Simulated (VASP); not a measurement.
# AlFe3C (Pm-3m) in VASP: further runs

AlFe3C is run at these levels: PBEsol+D3(BJ), PBEsol, BLYP+D3(BJ); tasks: single point, relaxation of cell and atoms.

All numbers are computed with VASP 6.6.1; they aren't measurements. Logs are shortened: lines on timing, memory, paths and dates and some standing lists are left out, and cuts for length are marked.

### Step 1. The cell of the first run

Symmetry: Pm-3m, No. 221, cubic system. The conventional cell has a = 3.669 Å, b = 3.669 Å, c = 3.669 Å, α = 90.00°, β = 90.00°, γ = 90.00°. Within 3.4 Å of Al (site symmetry m-3m) lie 12 Fe at 2.59 Å and 8 C at 3.18 Å. Fe (site symmetry 4/mmm) has 2 C at 1.83 Å within 2.4 Å. Within 2.4 Å of C (site symmetry m-3m) lie 6 Fe at 1.83 Å.

### Step 2. Single point, PBEsol+D3(BJ), collinear spin, ferromagnetic start

INCAR

```
PREC = Accurate ; ENCUT = 520
EDIFF = 1E-7 ; ISMEAR = -1
SIGMA = 0.1 ; LREAL = False
LASPH = True ; NELM = 150
ALGO = Normal ; ISIF = 2
LWAVE = False ; LCHARG = False
ISPIN = 2 ; MAGMOM = 0 3.5 3.5 3.5 0
LORBIT = 11 ; LMAXMIX = 4
GGA = PS ; IVDW = 12
NBANDS = 28
```

KPOINTS

```
Automatic mesh
0
Gamma
  6 6 6
```

POSCAR

```
AlFe3C
1.0
    3.6686231853      0.0000000000      0.0000000000
    0.0000000000      3.6686231853      0.0000000000
    0.0000000000      0.0000000000      3.6686231853
Al Fe C
1 3 1
Direct
    0.0000000000      0.0000000000      0.0000000000
    0.0000000000      0.5000000000      0.5000000000
    0.5000000000      0.5000000000      0.0000000000
    0.5000000000      0.0000000000      0.5000000000
    0.5000000000      0.5000000000      0.5000000000
```

Potentials or basis: VASP PAW PBE potentials, release 64 (Al, Fe, C).

Started as:

```bash
$ cat potpaw_PBE.64/Al/POTCAR potpaw_PBE.64/Fe/POTCAR potpaw_PBE.64/C/POTCAR > POTCAR
$ mpirun -np 1 vasp_std > vasp.out
```

OUTCAR:

```text
PREC = Accurate
   ENCUT = 520
   EDIFF = 1E-7
   ISMEAR = -1
   LREAL = False
   LASPH = True
   NELM = 150
   ISIF = 2
   ISPIN = 2
   LORBIT = 11
   GGA = PS
   IVDW = 12
 IVDW          = 12

 ion  position               nearest neighbor table
   1  0.000  0.000  0.000-   2 2.59   3 2.59   4 2.59   2 2.59   4 2.59   2 2.59   3 2.59   2 2.59
                             3 2.59   4 2.59   4 2.59   3 2.59
   2  0.000  0.500  0.500-   5 1.83   5 1.83   4 2.59   1 2.59   1 2.59   3 2.59   1 2.59   4 2.59
                             1 2.59   3 2.59   4 2.59   3 2.59   3 2.59   4 2.59
   3  0.500  0.500  0.000-   5 1.83   5 1.83   4 2.59   1 2.59   2 2.59   4 2.59   2 2.59   1 2.59
                             4 2.59   4 2.59   1 2.59   2 2.59   2 2.59   1 2.59
   4  0.500  0.000  0.500-   5 1.83   5 1.83   3 2.59   1 2.59   1 2.59   3 2.59   2 2.59   3 2.59
                             2 2.59   3 2.59   1 2.59   2 2.59   1 2.59   2 2.59
   5  0.500  0.500  0.500-   2 1.83   3 1.83   4 1.83   3 1.83   4 1.83   2 1.83

  LATTYP: Found a simple cubic cell.
 ALAT       =     3.6686231853

  Lattice vectors:

 A1 = (   3.6686231853,   0.0000000000,   0.0000000000)
 A2 = (   0.0000000000,   3.6686231853,   0.0000000000)
 A3 = (   0.0000000000,   0.0000000000,   3.6686231853)

Analysis of symmetry for initial positions (statically):
=====================================================================
 Subroutine PRICEL returns:
 Original cell was already a primitive cell.

 Routine SETGRP: Setting up the symmetry group for a
 simple cubic supercell.

 Subroutine GETGRP returns: Found 48 space group operations
 (whereof 48 operations were pure point group operations)
 out of a pool of 48 trial point group operations.

The static configuration has the point symmetry O_h .

Analysis of symmetry for dynamics (positions and initial velocities):
=====================================================================
 Subroutine PRICEL returns:
 Original cell was already a primitive cell.

 Routine SETGRP: Setting up the symmetry group for a
 simple cubic supercell.

 Subroutine GETGRP returns: Found 48 space group operations
 (whereof 48 operations were pure point group operations)
 out of a pool of 48 trial point group operations.

The dynamic configuration has the point symmetry O_h .

Analysis of structural, dynamic, and magnetic symmetry:
=====================================================================
 Subroutine PRICEL returns:
 Original cell was already a primitive cell.

 Routine SETGRP: Setting up the symmetry group for a
 simple cubic supercell.

 Subroutine GETGRP returns: Found 48 space group operations
 (whereof 48 operations were pure point group operations)
 out of a pool of 48 trial point group operations.

The overall configuration has the point symmetry O_h .

 Subroutine INISYM returns: Found 48 space group operations
 (whereof 48 operations are pure point group operations),
 and found     1 'primitive' translations

----------------------------------------------------------------------------------------

                                     Primitive cell

  volume of cell :      49.3753

  direct lattice vectors                    reciprocal lattice vectors
     3.668623185  0.000000000  0.000000000     0.272581824  0.000000000  0.000000000
     0.000000000  3.668623185  0.000000000     0.000000000  0.272581824  0.000000000
     0.000000000  0.000000000  3.668623185     0.000000000  0.000000000  0.272581824

  length of vectors
     3.668623185  3.668623185  3.668623185     0.272581824  0.272581824  0.272581824

  position of ions in fractional coordinates (direct lattice)
     0.000000000  0.000000000  0.000000000
     0.000000000  0.500000000  0.500000000
     0.500000000  0.500000000  0.000000000
     0.500000000  0.000000000  0.500000000
     0.500000000  0.500000000  0.500000000

  ion indices of the primitive-cell ions
   primitive index   ion index
                 1           1
                 2           2
                 3           3
[... 59 lines left out ...]
      2      -0.1056      1.00000
      3       3.2687      1.00000
      4       3.8246      1.00000
      5       3.8246      1.00000
      6       4.2742      1.00000
[... 529 lines left out ...]
     26      18.4354      0.00000
     27      21.8084      0.00000

 k-point    20 :       0.5000    0.5000    0.5000
  band No.  band energies     occupation
      1      -2.9633      1.00000
      2       0.2249      1.00000
      3       0.2249      1.00000
      4       0.2249      1.00000
      5       2.0535      1.00000
      6       5.7059      1.00000
[... 19 lines left out ...]
     26      18.9604      0.00000
     27      21.8401      0.00000
 Fermi energy:         7.9059891512

 spin component 2

 k-point     1 :       0.0000    0.0000    0.0000
  band No.  band energies     occupation
      1      -6.3717      1.00000
      2      -0.2087      1.00000
      3       4.4518      1.00000
      4       4.4518      1.00000
      5       4.4518      1.00000
      6       4.5653      1.00000
[... 19 lines left out ...]
     26      21.2115      0.00000
     27      21.2115      0.00000

 k-point     2 :       0.1667    0.0000    0.0000
  band No.  band energies     occupation
      1      -6.1537      1.00000
      2      -0.0605      1.00000
      3       3.3246      1.00000
      4       3.9682      1.00000
      5       3.9682      1.00000
      6       4.6439      1.00000
[... 529 lines left out ...]
     26      18.5274      0.00000
     27      21.8266      0.00000

 k-point    20 :       0.5000    0.5000    0.5000
  band No.  band energies     occupation
      1      -3.0125      1.00000
      2       0.3340      1.00000
      3       0.3340      1.00000
      4       0.3340      1.00000
      5       2.2785      1.00000
      6       5.7224      1.00000
[... 19 lines left out ...]
     26      19.0511      0.00000
     27      21.8457      0.00000
 [bands above 27 left out]

------------------------ aborting loop because EDIFF is reached ----------------------------------------

 Edisp (eV)   -1.62314

 E8    (eV) :    -1.0624

  FORCE on cell =-STRESS in cart. coord.  units (eV):
  Direction    XX          YY          ZZ          XY          YZ          ZX
  --------------------------------------------------------------------------------------
  -------------------------------------------------------------------------------------
  Total       0.47662     0.47662     0.47662    -0.00000     0.00000    -0.00000
  in kB      15.46572    15.46572    15.46572    -0.00000     0.00000    -0.00000
  external pressure =       15.47 kB  Pullay stress =        0.00 kB

 VOLUME and BASIS-vectors are now :
 -----------------------------------------------------------------------------
  energy-cutoff  :      520.00
  volume of cell :       49.38
      direct lattice vectors                 reciprocal lattice vectors
     3.668623185  0.000000000  0.000000000     0.272581824  0.000000000  0.000000000
     0.000000000  3.668623185  0.000000000     0.000000000  0.272581824  0.000000000
     0.000000000  0.000000000  3.668623185     0.000000000  0.000000000  0.272581824

 POSITION                                       TOTAL-FORCE (eV/Angst)
 -----------------------------------------------------------------------------------
      0.00000      0.00000      0.00000         0.000000      0.000000      0.000000
      0.00000      1.83431      1.83431         0.000000      0.000000      0.000000
      1.83431      1.83431      0.00000         0.000000      0.000000      0.000000
      1.83431      0.00000      1.83431         0.000000      0.000000      0.000000
      1.83431      1.83431      1.83431         0.000000      0.000000      0.000000
 -----------------------------------------------------------------------------------
    total drift:                                0.000000      0.000000      0.000000

  FREE ENERGIE OF THE ION-ELECTRON SYSTEM (eV)
  ---------------------------------------------------
  free  energy   TOTEN  =       -43.3411306463 eV

  energy  without entropy=      -43.1603571505  energy(sigma->0) =      -43.25074390

 total charge

# of ion       s       p       d       tot
------------------------------------------
    1        0.392   0.393   0.000   0.785
    2        0.479   0.733   6.567   7.779
    3        0.479   0.733   6.567   7.779
    4        0.479   0.733   6.567   7.779
    5        0.911   1.636   0.000   2.547
--------------------------------------------------
tot          2.741   4.228  19.701  26.670

 magnetization (x)

# of ion       s       p       d       tot
------------------------------------------
    1       -0.006  -0.017   0.000  -0.023
    2       -0.001  -0.003   0.503   0.499
    3       -0.001  -0.003   0.503   0.499
    4       -0.001  -0.003   0.503   0.499
    5       -0.004  -0.032   0.000  -0.036
--------------------------------------------------
tot         -0.014  -0.057   1.509   1.438
```

Run time: 68 s. Hardware: 1 thread of Oxide Virtual Turin-like, shared host; peak memory 0.18 GiB.

What came out:

| Property | Result |
| --- | --- |
| Free energy | -43.3411 eV |
| Pressure | 1.5 GPa |
| Net moment | 1.43 μB per cell |
| Site moments | Al -0.02; Fe +0.50; C -0.04 μB |
| Valence electrons inside the program's atomic spheres | Al 0.79; Fe 7.78; C 2.55 |
| Dispersion energy per atom | -0.325 eV |

Levels at points of the mesh, in eV from the Fermi level:
Spin up:
```
           k point  band 12  band 13  band 14  band 15  band 16  band 17  band 18  band 19  band 20  band 21
(0.00, 0.00, 0.00)    -1.03    -1.03    -0.80    -0.80     0.41     0.41     0.41     0.49     3.85     3.85
(0.50, 0.00, 0.00)    -1.39    -0.96    -0.96    -0.86    -0.33     0.41     1.30     1.30     4.18     4.87
(0.50, 0.50, 0.00)    -1.78    -1.17    -0.90    -0.74    -0.47    -0.21     1.01     1.01     2.67     6.06
(0.50, 0.50, 0.50)    -1.84    -1.84    -1.84    -0.60    -0.60     0.32     0.32     0.32     2.90     2.90
```
Spin down:
| k point | band 13 | band 14 | band 15 | band 16 | band 17 | band 18 |
| --- | --- | --- | --- | --- | --- | --- |
| (0.00, 0.00, 0.00) | -0.37 | -0.37 | -0.37 | 0.90 | 0.90 | 0.90 |
| (0.50, 0.00, 0.00) | -0.50 | -0.39 | -0.39 | 0.14 | 0.90 | 1.61 |
| (0.50, 0.50, 0.00) | -0.88 | -0.44 | -0.28 | 0.27 | 0.37 | 1.45 |
| (0.50, 0.50, 0.50) | -1.41 | -1.41 | 0.13 | 0.13 | 0.82 | 0.82 |

Caveat: the PAW data sets were made with another functional, which shifts forces and pressure a little.

### Step 3. Single point, PBEsol, collinear spin, ferromagnetic start

This run uses another cell than the first one, of 10.10 Å³/atom.

INCAR

```
ALGO = Normal
EDIFF = 1E-6
ENCUT = 520
GGA = PS
ISIF = 2
ISMEAR = -1
ISPIN = 2
LASPH = True
LCHARG = True
LELF = True
LMAXMIX = 4
LORBIT = 11
LREAL = False
LVHAR = True
LWAVE = False
MAGMOM = 0 3.5 3.5 3.5 0
NBANDS = 28
NELM = 150
PREC = Accurate
SIGMA = 0.1
```

KPOINTS

```
k-points
0
Gamma
  6 6 6
```

Edit POSCAR of step 2 so:

```diff
@@ -2,5 +2,5 @@
 1.0
-    3.6686231853      0.0000000000      0.0000000000
-    0.0000000000      3.6686231853      0.0000000000
-    0.0000000000      0.0000000000      3.6686231853
+    3.6956744420      0.0000000000      0.0000000000
+    0.0000000000      3.6956744420      0.0000000000
+    0.0000000000      0.0000000000      3.6956744420
 Al Fe C
```

Potentials or basis: VASP PAW PBE potentials, release 64 (Al, Fe, C).

Started as:

```bash
$ cat potpaw_PBE.64/Al/POTCAR potpaw_PBE.64/Fe/POTCAR potpaw_PBE.64/C/POTCAR > POTCAR
$ mpirun -np 1 vasp_std > vasp.out
```

It took 94 s on 1 thread of Oxide Virtual Turin-like, shared host; peak memory 0.16 GiB.

Results (log left out):

- Free energy: -41.7461 eV
- Pressure: 1.6 GPa
- Net moment: 1.95 μB per cell
- Site moments: Al -0.03; Fe +0.69; C -0.05 μB
- Valence electrons inside the program's atomic spheres: Al 0.78; Fe 7.71; C 2.52

Levels at points of the mesh, in eV from the Fermi level:
Spin up:
```tsv
k point	band 14	band 15	band 16	band 17	band 18	band 19
(0.00, 0.00, 0.00)	-0.87	-0.87	0.26	0.26	0.26	0.32
(0.50, 0.00, 0.00)	-1.08	-0.94	-0.47	0.26	1.16	1.16
(0.50, 0.50, 0.00)	-1.02	-0.85	-0.63	-0.35	0.84	0.84
(0.50, 0.50, 0.50)	-1.92	-0.75	-0.75	0.16	0.16	0.16
```
Spin down:
```tsv
k point	band 10	band 11	band 12	band 13	band 14	band 15	band 16	band 17	band 18	band 19
(0.00, 0.00, 0.00)	-3.06	-0.36	-0.36	-0.29	-0.29	-0.29	0.96	0.96	0.96	1.05
(0.50, 0.00, 0.00)	-1.83	-0.91	-0.73	-0.43	-0.32	-0.32	0.20	0.96	1.61	1.61
(0.50, 0.50, 0.00)	-1.68	-1.27	-1.27	-0.83	-0.36	-0.19	0.33	0.40	1.48	1.48
(0.50, 0.50, 0.50)	-1.71	-1.71	-1.30	-1.30	-1.30	0.19	0.19	0.88	0.88	0.88
```

Caveat: the PAW data sets were made with another functional, which shifts forces and pressure a little.

### Step 4. Single point, BLYP+D3(BJ), collinear spin, ferromagnetic start

This run uses another cell than the first one, of 10.20 Å³/atom.

INCAR

```
SYSTEM = AlFe3C
PREC = Accurate
ENCUT = 520
EDIFF = 1E-6
ISMEAR = -1
SIGMA = 0.1
LREAL = .FALSE.
LASPH = .TRUE.
NELM = 150
ALGO = Normal
ISIF = 2
LWAVE = .FALSE.
LCHARG = .FALSE.
ISPIN = 2
MAGMOM = 0 3.5 3.5 3.5 0
LORBIT = 11
LMAXMIX = 4
GGA = B5
ALDAX = 1.0
AGGAX = 1.0
AGGAC = 1.0
ALDAC = 0.0
IVDW = 12
VDW_S6 = 1.0
VDW_S8 = 2.6996
VDW_A1 = 0.4298
VDW_A2 = 4.2359
NBANDS = 28
```

KPOINTS

```
Automatic mesh
0
G
  6 6 6
  0 0 0
```

Edit POSCAR of step 3 so:

```diff
@@ -2,5 +2,5 @@
 1.0
-    3.6956744420      0.0000000000      0.0000000000
-    0.0000000000      3.6956744420      0.0000000000
-    0.0000000000      0.0000000000      3.6956744420
+    3.7089044279      0.0000000000      0.0000000000
+    0.0000000000      3.7089044279      0.0000000000
+    0.0000000000      0.0000000000      3.7089044279
 Al Fe C
```

Started as:

```bash
$ cat potpaw_PBE.64/Al/POTCAR potpaw_PBE.64/Fe/POTCAR potpaw_PBE.64/C/POTCAR > POTCAR
$ mpirun -np 1 vasp_std > vasp.out
```

It took 2.4 min on 1 thread of Oxide Virtual Turin-like, shared host; peak memory 0.18 GiB.

The run converged. Its results:

* Free energy: -37.2967 eV
* Pressure: 1.6 GPa
* Net moment: 1.38 μB per cell
* Site moments: Al -0.02; Fe +0.48; C -0.04 μB
* Valence electrons inside the program's atomic spheres: Al 0.78; Fe 7.70; C 2.56
* Dispersion energy per atom: -0.789 eV

Levels at points of the mesh, in eV from the Fermi level:
Spin up:
| k point | band 12 | band 13 | band 14 | band 15 | band 16 | band 17 | band 18 | band 19 | band 20 | band 21 |
| --- | --- | --- | --- | --- | --- | --- | --- | --- | --- | --- |
| (0.00, 0.00, 0.00) | -1.02 | -1.02 | -0.78 | -0.78 | 0.41 | 0.41 | 0.41 | 0.47 | 3.76 | 3.76 |
| (0.50, 0.00, 0.00) | -1.30 | -0.92 | -0.92 | -0.86 | -0.30 | 0.41 | 1.26 | 1.26 | 3.88 | 4.62 |
| (0.50, 0.50, 0.00) | -1.66 | -1.13 | -0.84 | -0.67 | -0.51 | -0.20 | 0.97 | 0.97 | 2.54 | 5.92 |
| (0.50, 0.50, 0.50) | -1.72 | -1.72 | -1.72 | -0.63 | -0.63 | 0.32 | 0.32 | 0.32 | 2.78 | 2.78 |
Spin down:
```tsv
k point	band 12	band 13	band 14	band 15	band 16	band 17	band 18	band 19
(0.00, 0.00, 0.00)	-0.44	-0.37	-0.37	-0.37	0.88	0.88	0.88	0.94
(0.50, 0.00, 0.00)	-0.78	-0.52	-0.37	-0.37	0.13	0.88	1.55	1.55
(0.50, 0.50, 0.00)	-1.28	-0.87	-0.42	-0.23	0.22	0.37	1.40	1.40
(0.50, 0.50, 0.50)	-1.31	-1.31	-1.31	0.09	0.09	0.78	0.78	0.78
```

Caveat: the PAW data sets were made with another functional, which shifts forces and pressure a little.

### Step 5. Relaxation of cell and atoms, PBEsol+D3(BJ), collinear spin, ferromagnetic start

This run uses another cell than the first one, of 10.89 Å³/atom.

INCAR

```
PREC     = Accurate       # precision mode
ENCUT    = 600            # plane-wave cutoff, eV
EDIFF    = 1E-7           # SCF threshold, eV
ISMEAR   = -1             # smearing method
SIGMA    = 0.1            # smearing width, eV
LREAL    = False          # projectors in reciprocal space
LASPH    = True           # aspherical terms in the spheres
NELM     = 150            # most SCF steps
ALGO     = Normal         # electronic algorithm
ISIF     = 3              # what is computed and relaxed
LWAVE    = False          # write WAVECAR
LCHARG   = False          # write CHGCAR
ISPIN    = 2              # spin polarisation
MAGMOM   = 0 3.5 3.5 3.5 0 # initial moments
LORBIT   = 11             # projections on sites
LMAXMIX  = 4              # l up to which the mixer works
GGA      = PS             # functional
IVDW     = 12             # dispersion correction
IBRION   = 2              # ionic algorithm
NSW      = 100            # ionic steps
EDIFFG   = -0.03          # ionic threshold
```

KPOINTS

```
regular mesh
0
Gamma
  6 6 6
```

Edit POSCAR of step 4 so:

```diff
@@ -2,5 +2,5 @@
 1.0
-    3.7089044279      0.0000000000      0.0000000000
-    0.0000000000      3.7089044279      0.0000000000
-    0.0000000000      0.0000000000      3.7089044279
+    3.7897753600      0.0000000000      0.0000000000
+    0.0000000000      3.7897753600      0.0000000000
+    0.0000000000      0.0000000000      3.7897753600
 Al Fe C
```

Started as:

```bash
$ cat potpaw_PBE.64/Al/POTCAR potpaw_PBE.64/Fe/POTCAR potpaw_PBE.64/C/POTCAR > POTCAR
$ mpirun -np 1 vasp_std > vasp.out
```

It took 5.3 min on 1 thread of Oxide Virtual Turin-like, shared host; peak memory 0.2 GiB.

Results (log left out):

| Property | Result |
| --- | --- |
| Free energy | -43.3471 eV |
| Relaxed volume | 9.94 Å³/atom |
| Relaxed cell | a = 3.676 Å, b = 3.676 Å, c = 3.676 Å, α = 90.00°, β = 90.00°, γ = 90.00° |
| Space group after relaxing (to 0.1 Å) | Pm-3m (No. 221) |
| Energy gained by relaxing | 55.5 meV/atom |
| Ionic steps | 4 |
| Pressure after relaxing | -0.1 GPa |
| Net moment | 1.53 μB per cell |
| Site moments | Al -0.03; Fe +0.54; C -0.04 μB |
| Valence electrons inside the program's atomic spheres | Al 0.78; Fe 7.76; C 2.54 |
| Dispersion energy per atom | -0.323 eV |

Step by step:
```tsv
step	energy change (eV)	largest force (eV/Å)	pressure (GPa)	volume (Å³)
1	0.0000	0.0000	-17.68	54.43
2	0.0536	0.0000	28.04	45.51
3	-0.2772	0.0000	-0.78	49.82
4	-0.2776	0.0000	-0.15	49.69
```

Final structure:
```
Al Fe C
1.0
     3.67630    0.00000    0.00000
     0.00000    3.67630    0.00000
     0.00000    0.00000    3.67630
Al Fe C
1 3 1
Direct
  0.00000 0.00000 0.00000
  0.00000 0.50000 0.50000
  0.50000 0.50000 0.00000
  0.50000 0.00000 0.50000
  0.50000 0.50000 0.50000
```

Levels at points of the mesh, in eV from the Fermi level:
Spin up:
| k point | band 14 | band 15 | band 16 | band 17 | band 18 | band 19 |
| --- | --- | --- | --- | --- | --- | --- |
| (0.00, 0.00, 0.00) | -0.81 | -0.81 | 0.38 | 0.38 | 0.38 | 0.45 |
| (0.50, 0.00, 0.00) | -0.98 | -0.88 | -0.36 | 0.38 | 1.27 | 1.27 |
| (0.50, 0.50, 0.00) | -0.92 | -0.76 | -0.51 | -0.24 | 0.97 | 0.97 |
| (0.50, 0.50, 0.50) | -1.85 | -0.63 | -0.63 | 0.29 | 0.29 | 0.29 |
Spin down:
```csv
k point,band 13,band 14,band 15,band 16,band 17,band 18
"(0.00, 0.00, 0.00)",-0.35,-0.35,-0.35,0.91,0.91,0.91
"(0.50, 0.00, 0.00)",-0.48,-0.38,-0.38,0.15,0.91,1.60
"(0.50, 0.50, 0.00)",-0.87,-0.42,-0.26,0.28,0.38,1.45
"(0.50, 0.50, 0.50)",-1.39,-1.39,0.14,0.14,0.83,0.83
```

Caveat: the PAW data sets were made with another functional, which shifts forces and pressure a little.

### Step 6. Overview

| task | level | cell | cutoff (eV) | gap on the mesh (eV) | pressure (GPa) | moment (μB) |
| --- | --- | --- | --- | --- | --- | --- |
| single point | PBEsol+D3(BJ) | a = 3.669 Å, 5 atoms | 520 | none | 1.5 | 1.43 |
| single point | PBEsol | a = 3.696 Å, 5 atoms | 520 | none | 1.6 | 1.95 |
| single point | BLYP+D3(BJ) | a = 3.709 Å, 5 atoms | 520 | none | 1.6 | 1.38 |
| relaxation of cell and atoms | PBEsol+D3(BJ) | relaxed from a = 3.790 Å, 5 atoms | 600 | none | -0.1 | 1.53 |

Alike in all rows: potentials or basis VASP PAW PBE potentials, release 64 (Al, Fe, C); spin collinear, ferromagnetic start; k mesh 6 × 6 × 6; smearing fermi-dirac 0.1 eV.

Caveats: the PAW data sets were made with another functional, which shifts forces and pressure a little.

Total energies depend on the potentials used, so only differences within one code and one set of settings carry meaning.
